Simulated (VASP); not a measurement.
# HfBe13 (Fm-3c) in VASP: electric field gradients with PBE

Aim: the electric field gradients of HfBe13 with PBE.

Program: VASP 6.6.1. These are calculated values, not measurements. Logs are shortened: lines on timing, memory, paths and dates and some standing lists are left out, and cuts for length are marked.

## 1. The cell of the first run

The structure is cubic, space group Fm-3c (No. 226). The conventional cell has a = 9.961 Å, b = 9.961 Å, c = 9.961 Å, α = 90.00°, β = 90.00°, γ = 90.00°. Within 3.8 Å of Hf (site symmetry 432) lie 24 Be at 2.91 Å. Within 2.8 Å of Be (site symmetry m) lie 10 Be at 2.12 to 2.32 Å. Within 2.8 Å of Be (site symmetry m-3) lie 12 Be at 2.12 Å.

## 2. Electric field gradients, PBE

Input file INCAR:

```
PREC     = Accurate       # precision mode
ENCUT    = 520            # plane-wave cutoff, eV
EDIFF    = 1E-8           # SCF threshold, eV
ISMEAR   = -1             # smearing method
SIGMA    = 0.05           # smearing width, eV
LREAL    = Auto         
LASPH    = T              # aspherical terms in the spheres
NELM     = 100            # most SCF steps
ALGO     = Fast           # electronic algorithm
ISIF     = 2              # what is computed and relaxed
LWAVE    = F              # write WAVECAR
LCHARG   = F              # write CHGCAR
GGA      = PE             # functional
LEFG     = T            
NBANDS   = 56             # bands
```

Input file KPOINTS:

```
Automatic mesh
0
Gamma
  6 6 6
```

Input file POSCAR:

```
HfBe13
1.0
    0.0000000000      4.9805451053      4.9805451053
    4.9805451053      0.0000000000      4.9805451053
    4.9805451053      4.9805451053      0.0000000000
Hf Be
2 26
Direct
    0.7500000000      0.7500000000      0.7500000000
    0.2500000000      0.2500000000      0.2500000000
    0.5614999600      0.4385000400      0.7939647500
    0.7939647500      0.2060352500      0.5614999600
    0.5000000000      0.5000000000      0.5000000000
    0.0000000000      0.0000000000      0.0000000000
    0.2060352500      0.7939647500      0.4385000400
    0.9385000400      0.2939647500      0.7060352500
    0.7060352500      0.0614999600      0.9385000400
    0.9385000400      0.0614999600      0.2939647500
    0.0614999600      0.9385000400      0.7060352500
    0.0614999600      0.2939647500      0.9385000400
    0.7060352500      0.9385000400      0.2939647500
    0.4385000400      0.7939647500      0.5614999600
    0.5614999600      0.7939647500      0.2060352500
    0.7939647500      0.5614999600      0.4385000400
    0.5614999600      0.2060352500      0.4385000400
    0.7939647500      0.4385000400      0.2060352500
    0.4385000400      0.2060352500      0.7939647500
    0.2060352500      0.5614999600      0.7939647500
    0.2060352500      0.4385000400      0.5614999600
    0.7060352500      0.2939647500      0.0614999600
    0.2939647500      0.9385000400      0.0614999600
    0.2939647500      0.0614999600      0.7060352500
    0.9385000400      0.7060352500      0.0614999600
    0.0614999600      0.7060352500      0.2939647500
    0.2939647500      0.7060352500      0.9385000400
    0.4385000400      0.5614999600      0.2060352500
```

Potentials or basis: VASP PAW PBE potentials, release 64 (Hf_pv, Be).

The run is started by

```sh
> cat potpaw_PBE.64/Hf_pv/POTCAR potpaw_PBE.64/Be/POTCAR > POTCAR
> mpirun -np 1 vasp_std > vasp.out
```

OUTCAR:

```text
PREC = Accurate
   ENCUT = 520
   EDIFF = 1E-8
   ISMEAR = -1
   LREAL = Auto
   LASPH = T
   NELM = 100
   ISIF = 2
   GGA = PE

 ion  position               nearest neighbor table
   1  0.750  0.750  0.750-   3 2.91   4 2.91   7 2.91   8 2.91   9 2.91  10 2.91  11 2.91  12 2.91
                            13 2.91  14 2.91  15 2.91  16 2.91  17 2.91  18 2.91  19 2.91  20 2.91
   2  0.250  0.250  0.250-   3 2.91   4 2.91   7 2.91   8 2.91   9 2.91  10 2.91  11 2.91  12 2.91
                            13 2.91  14 2.91  15 2.91  16 2.91  17 2.91  18 2.91  19 2.91  20 2.91
   3  0.561  0.439  0.794-   5 2.12  22 2.14  27 2.14   8 2.18   9 2.18  19 2.20  20 2.20  14 2.20
                            16 2.20   4 2.32   1 2.91   2 2.91
   4  0.794  0.206  0.561-   5 2.12  10 2.14  11 2.14   8 2.18   9 2.18  16 2.20  17 2.20  18 2.20
                            19 2.20   3 2.32   1 2.91   2 2.91
   5  0.500  0.500  0.500-   3 2.12   4 2.12   7 2.12  14 2.12  15 2.12  16 2.12  17 2.12  18 2.12
                            19 2.12  20 2.12  21 2.12  28 2.12
   6  0.000  0.000  0.000-   8 2.12   9 2.12  10 2.12  11 2.12  12 2.12  13 2.12  22 2.12  23 2.12
                            24 2.12  25 2.12  26 2.12  27 2.12
   7  0.206  0.794  0.439-   5 2.12  10 2.14  11 2.14  23 2.18  26 2.18  20 2.20  21 2.20  14 2.20
                            15 2.20  28 2.32   1 2.91   2 2.91
   8  0.939  0.294  0.706-   6 2.12  16 2.14  21 2.14   4 2.18   3 2.18  11 2.20  12 2.20  22 2.20
                            24 2.20   9 2.32   1 2.91   2 2.91
   9  0.706  0.061  0.939-   6 2.12  15 2.14  19 2.14   4 2.18   3 2.18  11 2.20  13 2.20  22 2.20
                            25 2.20   8 2.32   1 2.91   2 2.91
  10  0.939  0.061  0.294-   6 2.12   4 2.14   7 2.14  17 2.18  18 2.18  12 2.20  13 2.20  23 2.20
                            26 2.20  22 2.32   1 2.91   2 2.91
  11  0.061  0.939  0.706-   6 2.12   4 2.14   7 2.14  14 2.18  20 2.18   8 2.20   9 2.20  24 2.20
[... 21 lines left out ...]
  22  0.706  0.294  0.061-   6 2.12   3 2.14  28 2.14  18 2.18  17 2.18  13 2.20   8 2.20   9 2.20
                            12 2.20  10 2.32   1 2.91   2 2.91
  23  0.294  0.939  0.061-   6 2.12  15 2.14  19 2.14   7 2.18  28 2.18  12 2.20  24 2.20  27 2.20
                            10 2.20  26 2.32   1 2.91   2 2.91
  24  0.294  0.061  0.706-   6 2.12  14 2.14  17 2.14  19 2.18  21 2.18   8 2.20  11 2.20  23 2.20
                            27 2.20  12 2.32   1 2.91   2 2.91
  25  0.939  0.706  0.061-   6 2.12  18 2.14  20 2.14  15 2.18  16 2.18   9 2.20  11 2.20  26 2.20
                            27 2.20  13 2.32   1 2.91   2 2.91
  26  0.061  0.706  0.294-   6 2.12  16 2.14  21 2.14   7 2.18  28 2.18  13 2.20  25 2.20  27 2.20
                            10 2.20  23 2.32   1 2.91   2 2.91
  27  0.294  0.706  0.939-   6 2.12   3 2.14  28 2.14  20 2.18  14 2.18  24 2.20  25 2.20  26 2.20
                            23 2.20  11 2.32   1 2.91   2 2.91
  28  0.439  0.561  0.206-   5 2.12  22 2.14  27 2.14  26 2.18  23 2.18  15 2.20  17 2.20  18 2.20
                            21 2.20   7 2.32   1 2.91   2 2.91

  LATTYP: Found a face centered cubic cell.
 ALAT       =     9.9610902106

  Lattice vectors:

 A1 = (   0.0000000000,   4.9805451053,   4.9805451053)
 A2 = (   4.9805451053,   0.0000000000,   4.9805451053)
 A3 = (   4.9805451053,   4.9805451053,   0.0000000000)

Analysis of symmetry for initial positions (statically):
=====================================================================
 Subroutine PRICEL returns:
 Original cell was already a primitive cell.

 Routine SETGRP: Setting up the symmetry group for a
 face centered cubic supercell.

 Subroutine GETGRP returns: Found 48 space group operations
 (whereof 24 operations were pure point group operations)
 out of a pool of 48 trial point group operations.

The static configuration has the point symmetry T_h .
 The point group associated with its full space group is O_h .

Analysis of symmetry for dynamics (positions and initial velocities):
=====================================================================
 Subroutine PRICEL returns:
 Original cell was already a primitive cell.

 Routine SETGRP: Setting up the symmetry group for a
 face centered cubic supercell.

 Subroutine GETGRP returns: Found 48 space group operations
 (whereof 24 operations were pure point group operations)
 out of a pool of 48 trial point group operations.

The dynamic configuration has the point symmetry T_h .
 The point group associated with its full space group is O_h .

 Subroutine INISYM returns: Found 48 space group operations
 (whereof 24 operations are pure point group operations),
 and found     1 'primitive' translations

[... 158 lines left out ...]
  volume/ion in A,a.u.               =       8.82        59.55
  Fermi-wavevector in a.u.,A,eV,Ry     =   1.085339  2.050994 16.027132  1.177961
  Thomas-Fermi vector in A             =   2.221450
   LORBIT       =      0    0 simple, 1 ext, 2 COOP (PROOUT), +10 PAW based schemes
   GGA     = PE    functional components
   LHFCALC =     F    Hartree Fock is set to
   AEXX    =    0.0000 exact exchange contribution
   IVDW    =     0    specifies the selected vdW correction
   LEPSILON=     F    determine dielectric tensor
   LRPA    =     F    only Hartree local field effects (RPA)
 non-spin polarized calculation
 RMM-DIIS sequential band-by-band and
  energy-cutoff  :      520.00
  volume of cell :      247.09
 maximum number of plane-waves:      6710
 NGX is ok and might be reduce to    54
   NGX = 27   NGY = 27   NGZ = 27

 number of electron      72.0000001 magnetization

 Free energy of the ion-electron system (eV)
  ---------------------------------------------------
  ext. energy  EPLUGINS =         0.00000000
  ---------------------------------------------------
  free energy    TOTEN  =      -122.63570450 eV

  energy without entropy =     -122.58990336  energy(sigma->0) =     -122.61280393

 E-fermi :   6.2077     XC(G=0): -10.7613

 val. band max:        6.2037137816   @ k =   0.3333   0.1667   0.0000
 cond. band min:       6.2208858957   @ k =   0.5000   0.3333   0.1667
 fundamental gap:      0.0171721141
 Fermi energy:         6.2076899047

 k-point     1 :       0.0000    0.0000    0.0000
  band No.  band energies     occupation
      1     -24.5602      2.00000
      2     -24.5602      2.00000
      3     -24.5602      2.00000
      4     -24.5574      2.00000
      5     -24.5574      2.00000
      6     -24.5574      2.00000
[... 805 lines left out ...]
     47      10.5666      0.00000
     48      10.6549      0.00000
 [bands above 48 left out]

------------------------ aborting loop because EDIFF is reached ----------------------------------------

  FORCE on cell =-STRESS in cart. coord.  units (eV):
  Direction    XX          YY          ZZ          XY          YZ          ZX
  --------------------------------------------------------------------------------------
  -------------------------------------------------------------------------------------
  Total       -0.1928419     -0.1928419     -0.1928419      0.0000000      0.0000000      0.0000000
  in kB       -1.2504072     -1.2504072     -1.2504072      0.0000000      0.0000000      0.0000000
  external PRESSURE =      -1.2504072 kB  Pullay stress =       0.0000000 kB

 VOLUME and BASIS-vectors are now :
 -----------------------------------------------------------------------------
  energy-cutoff  :      520.00
  volume of cell :      247.09
      direct lattice vectors                 reciprocal lattice vectors
     0.000000000  4.980545105  4.980545105    -0.100390618  0.100390618  0.100390618
     4.980545105  0.000000000  4.980545105     0.100390618 -0.100390618  0.100390618
     4.980545105  4.980545105  0.000000000     0.100390618  0.100390618 -0.100390618

 POSITION                                       TOTAL-FORCE (eV/Angst)
 -----------------------------------------------------------------------------------
      7.47082      7.47082      7.47082        -0.000000      0.000000      0.000000
      2.49027      2.49027      2.49027        -0.000000      0.000000      0.000000
      6.13835      6.75095      4.98055        -0.048511     -0.024136      0.000000
      3.82274      6.75095      4.98055         0.048511     -0.024136      0.000000
      4.98055      4.98055      4.98055        -0.000000      0.000000      0.000000
      0.00000      0.00000      0.00000        -0.000000      0.000000      0.000000
[... 20 lines left out ...]
      8.19068      6.13835      4.98055         0.024136     -0.048511      0.000000
      3.82274      3.21014      4.98055         0.048511      0.024136      0.000000
 -----------------------------------------------------------------------------------
    total drift:                                0.000000      0.000000      0.000000

  FREE ENERGIE OF THE ION-ELECTRON SYSTEM (eV)
  ---------------------------------------------------
  free  energy   TOTEN  =      -122.6357044972 eV

  energy  without entropy=     -122.5899033630  energy(sigma->0) =     -122.61280393

 Electric field gradients (V/A^2)
---------------------------------------------------------------------
 ion       V_xx      V_yy      V_zz      V_xy      V_xz      V_yz
---------------------------------------------------------------------
   1      -0.000     0.000     0.000    -0.000    -0.000    -0.000
   2       0.000     0.000    -0.000    -0.000    -0.000    -0.000
   3       1.161    -1.417     0.256     0.416    -0.000    -0.000
   4       1.161    -1.417     0.256    -0.416    -0.000     0.000
   5      -0.000     0.000    -0.000     0.000     0.000     0.000
   6      -0.000    -0.000    -0.000     0.000     0.000     0.000
[... 20 lines left out ...]
  27      -1.417     1.161     0.256    -0.416     0.000    -0.000
  28       1.161    -1.417     0.256     0.416    -0.000    -0.000
---------------------------------------------------------------------

 Electric field gradients after diagonalization (V/A^2)
 (convention: |V_zz| > |V_xx| > |V_yy|)
----------------------------------------------------------------------
 ion       V_xx      V_yy      V_zz     asymmetry (V_yy - V_xx)/ V_zz
----------------------------------------------------------------------
   1       0.000     0.000    -0.000       0.000
   2       0.000     0.000    -0.000       0.000
   3       1.226     0.256    -1.483       0.654
   4       1.226     0.256    -1.483       0.654
   5      -0.000    -0.000     0.000       0.000
   6      -0.000    -0.000     0.000       0.000
[... 20 lines left out ...]
  27       1.226     0.256    -1.483       0.654
  28       1.226     0.256    -1.483       0.654
----------------------------------------------------------------------

           NMR quadrupolar parameters

 Cq : quadrupolar parameter    Cq=e*Q*V_zz/h
 eta: asymmetry parameters     (V_yy - V_xx)/ V_zz
 Q  : nuclear electric quadrupole moment in mb (millibarn)
----------------------------------------------------------------------
 ion       Cq(MHz)       eta       Q (mb)
----------------------------------------------------------------------
   1      -0.000       0.000       1.000
   2      -0.000       0.000       1.000
   3      -0.004       0.654       1.000
   4      -0.004       0.654       1.000
   5       0.000       0.000       1.000
   6       0.000       0.000       1.000
[... 20 lines left out ...]
  27      -0.004       0.654       1.000
  28      -0.004       0.654       1.000
----------------------------------------------------------------------
```

It took 17 min on 1 thread of Intel Xeon Platinum 8559C (Emerald Rapids), shared host; peak memory 0.47 GiB.

Results:

```yaml
Free_energy: -122.6357 eV
Pressure: -0.1 GPa
Largest_force: 0.054 eV/Å
Band_gap_on_the_k_mesh: zero (bands 36 and 37 overlap by 0.98 eV)
Largest_electric_field_gradient_by_atom: Hf +0.0; Be -1.5, -0.0 (each value once) V/Å²
```

Forces on the atoms (eV/Å):
```
Hf   0.000  0.000  0.000
Hf   0.000  0.000  0.000
Be  -0.049 -0.024  0.000
Be   0.049 -0.024  0.000
Be   0.000  0.000  0.000
Be   0.000  0.000  0.000
Be  -0.049  0.024  0.000
Be   0.000  0.024 -0.049
Be   0.000  0.024  0.049
Be  -0.024 -0.049  0.000
Be   0.024  0.049  0.000
Be  -0.049  0.000 -0.024
Be  -0.049  0.000  0.024
Be  -0.024  0.000 -0.049
Be   0.000  0.049 -0.024
Be   0.000 -0.049 -0.024
Be   0.024  0.000  0.049
Be   0.024  0.000 -0.049
Be   0.000 -0.049  0.024
Be  -0.024  0.000  0.049
Be   0.000  0.049  0.024
Be  -0.024  0.049  0.000
Be   0.000 -0.024 -0.049
Be   0.049  0.000 -0.024
Be   0.049  0.000  0.024
Be   0.000 -0.024  0.049
Be   0.024 -0.049  0.000
Be   0.049  0.024  0.000
```

Electric field gradients, principal values (V/Å²):
| atom | least | middle | greatest (by size) |
| --- | --- | --- | --- |
| 1 Hf | 0.000 | 0.000 | 0.000 |
| 2 Hf | 0.000 | 0.000 | 0.000 |
| 3 Be | 0.256 | 1.226 | -1.483 |
| 4 Be | 0.256 | 1.226 | -1.483 |
| 5 Be | 0.000 | 0.000 | 0.000 |
| 6 Be | 0.000 | 0.000 | 0.000 |
| 7 Be | 0.256 | 1.226 | -1.483 |
| 8 Be | 0.256 | 1.226 | -1.483 |
| 9 Be | 0.256 | 1.226 | -1.483 |
| 10 Be | 0.256 | 1.226 | -1.483 |
| 11 Be | 0.256 | 1.226 | -1.483 |
| 12 Be | 0.256 | 1.226 | -1.483 |
| 13 Be | 0.256 | 1.226 | -1.483 |
| 14 Be | 0.256 | 1.226 | -1.483 |
| 15 Be | 0.256 | 1.226 | -1.483 |
| 16 Be | 0.256 | 1.226 | -1.483 |
| 17 Be | 0.256 | 1.226 | -1.483 |
| 18 Be | 0.256 | 1.226 | -1.483 |
| 19 Be | 0.256 | 1.226 | -1.483 |
| 20 Be | 0.256 | 1.226 | -1.483 |
| 21 Be | 0.256 | 1.226 | -1.483 |
| 22 Be | 0.256 | 1.226 | -1.483 |
| 23 Be | 0.256 | 1.226 | -1.483 |
| 24 Be | 0.256 | 1.226 | -1.483 |
| 25 Be | 0.256 | 1.226 | -1.483 |
| 26 Be | 0.256 | 1.226 | -1.483 |
| 27 Be | 0.256 | 1.226 | -1.483 |
| 28 Be | 0.256 | 1.226 | -1.483 |

Caveat: without QUAD_EFG the Cq values of the log hold for a quadrupole moment of 1 mb, not for the nuclei; spin-orbit coupling is left out, which moves the levels of the heavy elements.
